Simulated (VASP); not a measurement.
# YCo2 (Fd-3m) in VASP: a series of runs, part 2 of 2

VASP 6.6.1. The steps go on from the part before.

## 4. Single point, r2SCAN

This run uses another cell than the first one, of 14.63 Å³/atom.

The input, POSCAR:

```
YCo2
1.0
    0.0000000000      3.5277274286      3.5277274286
    3.5277274286      0.0000000000      3.5277274286
    3.5277274286      3.5277274286      0.0000000000
Y Co
2 4
Direct
    0.0000000000      0.0000000000      0.0000000000
    0.2500000000      0.2500000000      0.2500000000
    0.6250000000      0.6250000000      0.6250000000
    0.1250000000      0.6250000000      0.6250000000
    0.6250000000      0.6250000000      0.1250000000
    0.6250000000      0.1250000000      0.6250000000
```

The input, INCAR.step1:

```
SYSTEM = YCo2
ALGO     = Normal         ! electronic algorithm
EDIFF    = 1E-4           ! SCF threshold, eV
ENCUT    = 520            ! plane-wave cutoff, eV
GGA      = PE             ! functional
ISMEAR   = -1             ! smearing method
LASPH    = .True.         ! aspherical terms in the spheres
LCHARG   = .False.        ! write CHGCAR
LREAL    = .False.        ! projectors in reciprocal space
LWAVE    = .True.         ! write WAVECAR
NBANDS   = 38             ! bands
NELM     = 80             ! most SCF steps
PREC     = Accurate       ! precision mode
SIGMA    = 0.1            ! smearing width, eV
```

The input, INCAR.step2:

```
SYSTEM = YCo2
ALGO     = Normal         ! electronic algorithm
EDIFF    = 1E-7           ! SCF threshold, eV
ENCUT    = 520            ! plane-wave cutoff, eV
ISIF     = 2              ! what is computed and relaxed
ISMEAR   = -1             ! smearing method
ISTART   = 1            
LASPH    = .True.         ! aspherical terms in the spheres
LCHARG   = .False.        ! write CHGCAR
LMIXTAU  = .True.       
LREAL    = .False.        ! projectors in reciprocal space
LWAVE    = .False.        ! write WAVECAR
METAGGA  = R2SCAN         ! meta-GGA
NBANDS   = 38             ! bands
NELM     = 80             ! most SCF steps
PREC     = Accurate       ! precision mode
SIGMA    = 0.1            ! smearing width, eV
```

The input, KPOINTS:

```
k-points
0
Gamma
  4 4 4
  0 0 0
```

Potentials or basis: VASP PAW PBE potentials, release 64 (Y_sv, Co).

Launch:

```
$ cat potpaw_PBE.64/Y_sv/POTCAR potpaw_PBE.64/Co/POTCAR > POTCAR
$ cp INCAR.step1 INCAR
$ mpirun -np 1 vasp_std > vasp.out
$ cp INCAR.step2 INCAR
$ mpirun -np 1 vasp_std > vasp.out
```

OUTCAR:

```text
SYSTEM = YCo2
   EDIFF = 1E-7
   ENCUT = 520
   ISIF = 2
   ISMEAR = -1
   ISTART = 1
   LASPH = .True.
   LREAL = .False.
   METAGGA = R2SCAN
   NELM = 80
   PREC = Accurate

 ion  position               nearest neighbor table
   1  0.000  0.000  0.000-   3 2.93   5 2.93   6 2.93   3 2.93   4 2.93   5 2.93   3 2.93   4 2.93
                             6 2.93   4 2.93   5 2.93   6 2.93   2 3.06   2 3.06   2 3.06   2 3.06
   2  0.250  0.250  0.250-   4 2.93   5 2.93   6 2.93   3 2.93   4 2.93   6 2.93   3 2.93   4 2.93
                             5 2.93   3 2.93   5 2.93   6 2.93   1 3.06   1 3.06   1 3.06   1 3.06
   3  0.625  0.625  0.625-   4 2.49   5 2.49   6 2.49   5 2.49   6 2.49   4 2.49   1 2.93   2 2.93
                             1 2.93   2 2.93   1 2.93   2 2.93
   4  0.125  0.625  0.625-   3 2.49   5 2.49   6 2.49   3 2.49   5 2.49   6 2.49   2 2.93   1 2.93
                             1 2.93   2 2.93   2 2.93   1 2.93
   5  0.625  0.625  0.125-   3 2.49   3 2.49   4 2.49   6 2.49   6 2.49   4 2.49   1 2.93   2 2.93
                             1 2.93   2 2.93   1 2.93   2 2.93
   6  0.625  0.125  0.625-   3 2.49   5 2.49   3 2.49   4 2.49   5 2.49   4 2.49   2 2.93   1 2.93
                             2 2.93   2 2.93   1 2.93   1 2.93

  LATTYP: Found a face centered cubic cell.
 ALAT       =     7.0554548572

  Lattice vectors:

 A1 = (   0.0000000000,   3.5277274286,   3.5277274286)
 A2 = (   3.5277274286,   0.0000000000,   3.5277274286)
 A3 = (   3.5277274286,   3.5277274286,   0.0000000000)

Analysis of symmetry for initial positions (statically):
=====================================================================
 Subroutine PRICEL returns:
 Original cell was already a primitive cell.

 Routine SETGRP: Setting up the symmetry group for a
 face centered cubic supercell.

 Subroutine GETGRP returns: Found 48 space group operations
 (whereof 24 operations were pure point group operations)
 out of a pool of 48 trial point group operations.

The static configuration has the point symmetry T_d .
 The point group associated with its full space group is O_h .

Analysis of symmetry for dynamics (positions and initial velocities):
=====================================================================
 Subroutine PRICEL returns:
 Original cell was already a primitive cell.

 Routine SETGRP: Setting up the symmetry group for a
 face centered cubic supercell.

 Subroutine GETGRP returns: Found 48 space group operations
 (whereof 24 operations were pure point group operations)
 out of a pool of 48 trial point group operations.

The dynamic configuration has the point symmetry T_d .
 The point group associated with its full space group is O_h .

 Subroutine INISYM returns: Found 48 space group operations
 (whereof 24 operations are pure point group operations),
 and found     1 'primitive' translations

----------------------------------------------------------------------------------------

                                     Primitive cell

  volume of cell :      87.8042

  direct lattice vectors                    reciprocal lattice vectors
     0.000000000  3.527727429  3.527727429    -0.141734306  0.141734306  0.141734306
     3.527727429  0.000000000  3.527727429     0.141734306 -0.141734306  0.141734306
     3.527727429  3.527727429  0.000000000     0.141734306  0.141734306 -0.141734306

  length of vectors
     4.988959974  4.988959974  4.988959974     0.245491020  0.245491020  0.245491020

  position of ions in fractional coordinates (direct lattice)
     0.000000000  0.000000000  0.000000000
     0.250000000  0.250000000  0.250000000
     0.625000000  0.625000000  0.625000000
     0.125000000  0.625000000  0.625000000
     0.625000000  0.625000000  0.125000000
[... 48 lines left out ...]
   number of dos      NEDOS =    301   number of ions     NIONS =      6
   total plane-waves  NPLWV =  64000
   dimension x,y,z NGX =    40 NGY =   40 NGZ =   40
   dimension x,y,z NGXF=    80 NGYF=   80 NGZF=   80
   ions per type =               2   4
   NGX,Y,Z   is equivalent  to a cutoff of  13.33, 13.33, 13.33 a.u.
   NGXF,Y,Z  is equivalent  to a cutoff of  26.66, 26.66, 26.66 a.u.
 SYSTEM =  YCo2
   PREC   = accura    normal or accurate (medium, high low for compatibility)
   ISTART =      1    job   : 0-new  1-cont  2-samecut
   ICHARG =      0    charge: 1-file 2-atom 10-const
   ISPIN  =      1    spin polarized calculation?
   LNONCOLLINEAR =      F non collinear calculations
   LSORBIT =      F    spin-orbit coupling
   LASPH  =      T    aspherical Exc in radial PAW
   ENCUT  =  520.0 eV  38.22 Ry    6.18 a.u.   9.28  9.28  9.28*2*pi/ulx,y,z
   NELM   =     80;   NELMIN=  2; NELMDL=  0     # of ELM steps
   EDIFF  = 0.1E-06   stopping-criterion for ELM
   LREAL  =      F    real-space projection
   EDIFFG = 0.1E-05   stopping-criterion for IOM
   NSW    =      0    number of steps for IOM
   IBRION =     -1    ionic relax: 0-MD 1-quasi-New 2-CG
   NFREE  =      0    steps in history (QN), initial steepest desc. (CG)
   ISIF   =      2    stress and relaxation
   ISYM   =      2    0-nonsym 1-usesym 2-fastsym
   POTIM  = 0.5000    time-step for ionic-motion
   TEBEG  =    0.0;   TEEND  =   0.0 temperature during run
   PSTRESS=    0.0 pullay stress
   NELECT =      58.0000    total number of electrons
   NUPDOWN=      -1.0000    fix difference up-down
   EMIN   =  10.00;   EMAX   =-10.00  energy-range for DOS
   EFERMI =   0.00;   METHOD = LEGACY
   ISMEAR =    -1;   SIGMA  =   0.10  broadening in eV -4-tet -1-fermi 0-gaus
   EFERMI_NEDOS =   21; number of points for ismear=-14 and -15
   IALGO  =     38    algorithm
   IMIX   =      4    mixing-type and parameters
     AMIX     =   0.40;   BMIX     =  1.00
     AMIX_MAG =   1.60;   BMIX_MAG =  1.00
  volume/ion in A,a.u.               =      14.63        98.76
  Fermi-wavevector in a.u.,A,eV,Ry     =   1.425758  2.694292 27.657730  2.032786
  Thomas-Fermi vector in A             =   2.546108
   LORBIT       =      0    0 simple, 1 ext, 2 COOP (PROOUT), +10 PAW based schemes
   METAGGA = R2SCAN    functional components
   LHFCALC =     F    Hartree Fock is set to
   AEXX    =    0.0000 exact exchange contribution
   IVDW    =     0    specifies the selected vdW correction
   LEPSILON=     F    determine dielectric tensor
   LRPA    =     F    only Hartree local field effects (RPA)
 non-spin polarized calculation
  energy-cutoff  :      520.00
  volume of cell :       87.80
 maximum number of plane-waves:      2421
 NGX is ok and might be reduce to    40
   NGX = 19   NGY = 19   NGZ = 19

 number of electron      57.9999994 magnetization

 Free energy of the ion-electron system (eV)
  ---------------------------------------------------
  ext. energy  EPLUGINS =         0.00000000
  ---------------------------------------------------
  free energy    TOTEN  =       -93.29337353 eV

  energy without entropy =      -93.03838205  energy(sigma->0) =      -93.16587779

 E-fermi :   7.3706     XC(G=0): -13.2094

 val. band max:        7.3634438652   @ k =   0.2500   0.2500   0.0000
 cond. band min:       7.4429078194   @ k =   0.2500   0.2500   0.0000
 fundamental gap:      0.0794639542
 Fermi energy:         7.3706352938

 k-point     1 :       0.0000    0.0000    0.0000
  band No.  band energies     occupation
      1     -36.0169      2.00000
      2     -35.7217      2.00000
      3     -15.6812      2.00000
      4     -15.6812      2.00000
      5     -15.6812      2.00000
      6     -15.0710      2.00000
[... 317 lines left out ...]
     37      11.0934      0.00000
     38      11.0934      0.00000

------------------------ aborting loop because EDIFF is reached ----------------------------------------

  FORCE on cell =-STRESS in cart. coord.  units (eV):
  Direction    XX          YY          ZZ          XY          YZ          ZX
  --------------------------------------------------------------------------------------
  -------------------------------------------------------------------------------------
  Total        0.0599727      0.0599727      0.0599727      0.0000000     -0.0000000      0.0000000
  in kB        1.0943325      1.0943325      1.0943325      0.0000000     -0.0000000      0.0000000
  external PRESSURE =       1.0943325 kB  Pullay stress =       0.0000000 kB

 VOLUME and BASIS-vectors are now :
 -----------------------------------------------------------------------------
  energy-cutoff  :      520.00
  volume of cell :       87.80
      direct lattice vectors                 reciprocal lattice vectors
     0.000000000  3.527727429  3.527727429    -0.141734306  0.141734306  0.141734306
     3.527727429  0.000000000  3.527727429     0.141734306 -0.141734306  0.141734306
     3.527727429  3.527727429  0.000000000     0.141734306  0.141734306 -0.141734306

 POSITION                                       TOTAL-FORCE (eV/Angst)
 -----------------------------------------------------------------------------------
      0.00000      0.00000      0.00000         0.000000      0.000000      0.000000
      1.76386      1.76386      1.76386        -0.000000     -0.000000     -0.000000
      4.40966      4.40966      4.40966        -0.000000     -0.000000      0.000000
      4.40966      2.64580      2.64580        -0.000000     -0.000000      0.000000
      2.64580      2.64580      4.40966        -0.000000     -0.000000      0.000000
      2.64580      4.40966      2.64580        -0.000000     -0.000000      0.000000
 -----------------------------------------------------------------------------------
    total drift:                                0.000000      0.000000      0.000000

  FREE ENERGIE OF THE ION-ELECTRON SYSTEM (eV)
  ---------------------------------------------------
  free  energy   TOTEN  =       -93.2933735258 eV

  energy  without entropy=      -93.0383820509  energy(sigma->0) =      -93.16587779
```

Wall time 1.9 min (1 thread of Intel Xeon 6975P-C (Granite Rapids), shared host); peak memory 0.27 GiB.

Results:

| Quantity | Value |
| --- | --- |
| Free energy | -93.2934 eV |
| Pressure | 0.1 GPa |
| Band gap on the k mesh | zero (bands 29 and 30 overlap by 0.48 eV) |

Levels at points of the mesh, in eV from the Fermi level:
```
           k point  band 25  band 26  band 27  band 28  band 29  band 30  band 31  band 32  band 33  band 34
(0.00, 0.00, 0.00)    -0.37    -0.37    -0.35    -0.35     0.21     0.21     0.21     0.83     0.83     0.83
(0.50, 0.00, 0.00)    -0.44    -0.44    -0.42    -0.18    -0.18     0.82     1.20     1.20     1.22     1.86
(0.50, 0.50, 0.00)    -1.30    -1.30    -0.34    -0.34    -0.28    -0.28     0.66     0.66     2.15     2.15
```

Caveat: the k points lie up to 0.39 Å⁻¹ apart; the PAW data sets were made with another functional, which shifts forces and pressure a little; the run has no spin polarisation.

## 5. Overview

| level | cell | smearing | gap on the mesh (eV) | pressure (GPa) |
| --- | --- | --- | --- | --- |
| PBEsol | a = 4.954 Å, angles 60.0°, 6 atoms | fermi-dirac 0.1 eV | none | -0.4 |
| r2SCAN | a = 4.985 Å, angles 60.0°, 6 atoms | gaussian 0.001 eV | none | 0.1 |
| r2SCAN | a = 4.989 Å, angles 60.0°, 6 atoms | fermi-dirac 0.1 eV | none | 0.1 |

Alike in all rows: task single point; potentials or basis VASP PAW PBE potentials, release 64 (Y_sv, Co); no spin polarisation; k mesh 4 × 4 × 4; cutoff (eV) 520.

Caveats: all runs use coarse meshes; the PAW data sets were made with another functional, which shifts forces and pressure a little; the run has no spin polarisation.

Total energies depend on the potentials used, so only differences within one code and one set of settings carry meaning.

The gap in the log of VASP goes by the Fermi energy; the results here count the filled bands.